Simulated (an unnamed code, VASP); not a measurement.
# HfO2: VASP beside the unnamed code, part 3 of 3

Wanted: the spread between two codes on one cell, functional and k mesh. The cell is taken from a series of runs on this material, whose earlier steps may have relaxed, scaled, displaced or heated it; both programs get it as it stands.

VASP 6.6.1 and the unnamed code.

So far: The starting structure; the unnamed code: zone-centre phonons, PBEsol; VASP: zone-centre phonons, PBEsol.

## 3. VASP: zone-centre phonons, PBEsol (continued)

Level of this step: PBEsol; plane waves and PAW (Hf_pv, O) (VASP).

Numbers of over 12 decimals in the logs are rounded to 6 here.

OUTCAR, selected parts (step 3):

```text
ion  position               nearest neighbor table
   1  0.000  0.000  0.000-   3 2.18   3 2.18   3 2.18   2 2.18   3 2.18   2 2.18   2 2.18   2 2.18

  LATTYP: Found a face centered cubic cell.
 ALAT       =     5.0437592588

 Subroutine GETGRP returns: Found 48 space group operations
 (whereof 48 operations were pure point group operations)

The static configuration has the point symmetry O_h .

 Found     29 irreducible k-points:

   k-points           NKPTS =     29   k-points in BZ     NKDIM =     29   number of bands    NBANDS=     17

   dimension x,y,z NGX =    28 NGY =   28 NGZ =   28
   dimension x,y,z NGXF=    56 NGYF=   56 NGZF=   56

   ENCUT  =  600.0 eV  44.10 Ry    6.64 a.u.   7.12  7.12  7.12*2*pi/ulx,y,z

   NELECT =      22.0000    total number of electrons

 k-points in reciprocal lattice and weights: Automatic mesh
   0.00000000  0.00000000  0.00000000       0.002
   0.12500000  0.00000000  0.00000000       0.016
   0.25000000  0.00000000  0.00000000       0.016
   0.37500000  0.00000000  0.00000000       0.016
   0.50000000  0.00000000  0.00000000       0.008
   0.12500000  0.12500000  0.00000000       0.012
   0.25000000  0.12500000  0.00000000       0.047
   0.37500000  0.12500000  0.00000000       0.047
   0.50000000  0.12500000  0.00000000       0.047
[...]
-0.37500000  0.50000000  0.12500000       0.023
  -0.25000000  0.50000000  0.25000000       0.012

 average (electrostatic) potential at core
       1 -36.9029       2 -69.4687       3 -69.4687

  Total       -0.7862505     -0.7862505     -0.7862505      0.0000000     -0.0000000      0.0000000
  in kB      -39.2706856    -39.2706856    -39.2706856      0.0000000     -0.0000000      0.0000000
  external PRESSURE =     -39.2706856 kB  Pullay stress =       0.0000000 kB

  energy-cutoff  :      600.00
  volume of cell :       32.08
      direct lattice vectors                 reciprocal lattice vectors
     0.000000000  2.521879629  2.521879629    -0.198264816  0.198264816  0.198264816
     2.521879629  0.000000000  2.521879629     0.198264816 -0.198264816  0.198264816
     2.521879629  2.521879629  0.000000000     0.198264816  0.198264816 -0.198264816

 POSITION                                       TOTAL-FORCE (eV/Angst)
 -----------------------------------------------------------------------------------
      0.00000      0.00000      0.00000        -0.000000     -0.000000     -0.000000
      1.26094      1.26094      1.26094         0.000000      0.000000      0.000000
      3.78282      3.78282      3.78282         0.000000      0.000000     -0.000000
 -----------------------------------------------------------------------------------
    total drift:                                0.000000      0.000000      0.000000

 MACROSCOPIC STATIC DIELECTRIC TENSOR (including local field effects in DFT)
 ------------------------------------------------------
           5.322183     0.000000    -0.000000
           0.000000     5.322183    -0.000000
          -0.000000    -0.000000     5.322183
 ------------------------------------------------------

 PIEZOELECTRIC TENSOR (including local field effects)  for field in x, y, z        (C/m^2)
          XX          YY          ZZ          XY          YZ          ZX
  --------------------------------------------------------------------------------
  x     0.00000     0.00000     0.00000     0.00000     0.00000     0.00000
  y     0.00000     0.00000     0.00000     0.00000     0.00000     0.00000
  z     0.00000     0.00000     0.00000     0.00000     0.00000     0.00000

 BORN EFFECTIVE CHARGES (including local field effects) (in |e|, cummulative output)
 ---------------------------------------------------------------------------------
 ion    1
    1     5.52304     0.00000     0.00000
    2     0.00000     5.52304     0.00000
    3     0.00000     0.00000     5.52304
 ion    2
    1    -2.76152     0.00000     0.00000
    2     0.00000    -2.76152     0.00000
    3     0.00000     0.00000    -2.76152
 ion    3
    1    -2.76152     0.00000     0.00000
    2     0.00000    -2.76152     0.00000
    3     0.00000     0.00000    -2.76152

 Eigenvectors and eigenvalues of the dynamical matrix
 ----------------------------------------------------

   1 f  =   17.287571 THz   108.621011 2PiTHz  576.651292 cm-1    71.495616 meV
             X         Y         Z           dx          dy          dz
      0.000000  0.000000  0.000000    -0.000000   -0.000000   -0.000000
      1.260940  1.260940  1.260940    -0.704527   -0.060348    0.000000
      3.782819  3.782819  3.782819     0.704527    0.060348    0.000000

   2 f  =   17.287571 THz   108.621011 2PiTHz  576.651292 cm-1    71.495616 meV
             X         Y         Z           dx          dy          dz
      0.000000  0.000000  0.000000    -0.000000    0.000000    0.000000
      1.260940  1.260940  1.260940    -0.000000    0.000000   -0.707107
      3.782819  3.782819  3.782819     0.000000   -0.000000    0.707107

   3 f  =   17.287571 THz   108.621011 2PiTHz  576.651292 cm-1    71.495616 meV
             X         Y         Z           dx          dy          dz
      0.000000  0.000000  0.000000    -0.000000    0.000000    0.000000
      1.260940  1.260940  1.260940     0.060348   -0.704527   -0.000000
      3.782819  3.782819  3.782819    -0.060348    0.704527    0.000000

   4 f  =    6.949062 THz    43.662246 2PiTHz  231.795769 cm-1    28.739000 meV
             X         Y         Z           dx          dy          dz
      0.000000  0.000000  0.000000    -0.378451   -0.096682    0.008736
      1.260940  1.260940  1.260940     0.630492    0.161070   -0.014553
      3.782819  3.782819  3.782819     0.630492    0.161070   -0.014553

   5 f  =    6.949062 THz    43.662246 2PiTHz  231.795769 cm-1    28.739000 meV
             X         Y         Z           dx          dy          dz
      0.000000  0.000000  0.000000     0.093861   -0.373408   -0.066371
      1.260940  1.260940  1.260940    -0.156371    0.622091    0.110572
      3.782819  3.782819  3.782819    -0.156371    0.622091    0.110572

   6 f  =    6.949062 THz    43.662246 2PiTHz  231.795769 cm-1    28.739000 meV
             X         Y         Z           dx          dy          dz
      0.000000  0.000000  0.000000    -0.024773    0.062191   -0.384925
      1.260940  1.260940  1.260940     0.041271   -0.103609    0.641278
      3.782819  3.782819  3.782819     0.041271   -0.103609    0.641278

   7 f/i=    0.006020 THz     0.037824 2PiTHz    0.200801 cm-1     0.024896 meV
             X         Y         Z           dx          dy          dz
      0.000000  0.000000  0.000000     0.420884   -0.818659    0.002172
      1.260940  1.260940  1.260940     0.126317   -0.245699    0.000652
      3.782819  3.782819  3.782819     0.126317   -0.245699    0.000652

   8 f/i=    0.006020 THz     0.037824 2PiTHz    0.200801 cm-1     0.024896 meV
             X         Y         Z           dx          dy          dz
      0.000000  0.000000  0.000000     0.817205    0.420279    0.053786
      1.260940  1.260940  1.260940     0.245262    0.126136    0.016142
      3.782819  3.782819  3.782819     0.245262    0.126136    0.016142

   9 f/i=    0.006020 THz     0.037824 2PiTHz    0.200801 cm-1     0.024896 meV
             X         Y         Z           dx          dy          dz
      0.000000  0.000000  0.000000     0.048826    0.022664   -0.918942
      1.260940  1.260940  1.260940     0.014654    0.006802   -0.275796
      3.782819  3.782819  3.782819     0.014654    0.006802   -0.275796

 MACROSCOPIC STATIC DIELECTRIC TENSOR IONIC CONTRIBUTION
 ------------------------------------------------------
          32.015286     0.000000    -0.000000
           0.000000    32.015286     0.000000
          -0.000000     0.000000    32.015286
 ------------------------------------------------------

 ELASTIC MODULI CONTR FROM IONIC RELAXATION (kBar)
 Direction    XX          YY          ZZ          XY          YZ          ZX
 --------------------------------------------------------------------------------
 XX          -0.0000      0.0000     -0.0000      0.0000     -0.0000      0.0000
 YY           0.0000     -0.0000      0.0000      0.0000     -0.0000     -0.0000
 ZZ          -0.0000      0.0000     -0.0000     -0.0000     -0.0000      0.0000
 XY           0.0000      0.0000     -0.0000   -270.6159     -0.0000      0.0000
 YZ          -0.0000     -0.0000     -0.0000     -0.0000   -270.6159      0.0000
 ZX           0.0000     -0.0000      0.0000      0.0000      0.0000   -270.6159
 --------------------------------------------------------------------------------

 PIEZOELECTRIC TENSOR IONIC CONTR  for field in x, y, z        (C/m^2)
          XX          YY          ZZ          XY          YZ          ZX
  --------------------------------------------------------------------------------
  x    -0.00000     0.00000    -0.00000     0.00000     0.00000     0.00000
  y    -0.00000     0.00000    -0.00000     0.00000     0.00000     0.00000
  z     0.00000     0.00000    -0.00000    -0.00000     0.00000    -0.00000
```

## 4. Side by side

Known differences besides the potentials themselves: fixed occupations in the unnamed code, narrow Gaussian smearing in VASP; VASP's run holds the zone centre alone; the data sets hold 38 valence electrons in the unnamed code (on its default PAW (the set named soft_2) files) and 22 in VASP; the cutoff is 420 eV in the unnamed code and 600 eV in VASP; the unnamed code makes its cores anew for this functional, VASP keeps those of its PBE data sets. Total energies have different zeros and are not compared.

The two programs side by side:

| quantity | unnamed code | VASP | difference |
| --- | --- | --- | --- |
| ε∞ xx | 5.38 | 5.32 | +1.05 % |
| ε∞ yy | 5.38 | 5.32 | +1.05 % |
| ε∞ zz | 5.38 | 5.32 | +1.05 % |
| Born charge of Hf1 (mean of the diagonal) (e) | 5.56 | 5.52 | +0.04 |
| Born charge of O2 (mean of the diagonal) (e) | -2.78 | -2.76 | -0.02 |
| optical mode 1 to 3 (cm⁻¹) | 236.0 | 231.8 | +1.81 % |
| optical mode 4 to 6 (cm⁻¹) | 580.0 | 576.7 | +0.58 % |

Modes are paired by rising frequency, not by their patterns, so a pair may set unlike modes beside each other; they are those without the splitting of longitudinal modes.

## 5. Outcome

* r.m.s. difference of the optical zone-centre modes, each program's sorted by frequency (zone-centre phonons, PBEsol): 3.8 cm⁻¹
* difference in optical mode 1 to 3 (zone-centre phonons, PBEsol): +1.8 %

In words: The r.m.s. difference of the optical zone-centre modes, each program's sorted by frequency is 3.8 cm⁻¹ (zone-centre phonons, PBEsol). The data sets hold unlike numbers of valence electrons (38 in the unnamed code and 22 in VASP), so part of the differences may come from the potentials. Among the rows given in per cent, the largest difference of the zone-centre phonons, PBEsol pair is in optical mode 1 to 3, +1.8 %. Such differences can come from data sets, numerical settings and the points named under the comparisons, not from the functional's error against experiment.

Run times and hardware (PBEsol, HfO2, 3 atoms, k-mesh 8×8×8), on shared hosts:

| program | run | cutoff | q-mesh | hardware | wall time |
| --- | --- | --- | --- | --- | --- |
| VASP | DFPT phonons and dielectric response | 600 eV | – | 2 MPI ranks of Intel Xeon at 2.80GHz (Skylake/Cascade Lake) | not given |
| unnamed code | DFPT phonons | 420 eV | 4×4×4 | 4 threads of Arm Neoverse N1 | 3.3 min |

[Lines on the potential files, build, host, timing and source positions are cut from VASP's logs without a mark.]

[Logs are printed without paths, hosts, clocks, repeated set-up lines and the standing remarks that a program may print on its own settings, such as how far it seeks lower states.]

[Hosts, paths, dates, database ids (printed as entryN), source tags and the programs' standing remarks are cut or masked in the printed files.]

[VASP runs that did not converge can be left out without a line of their own.]
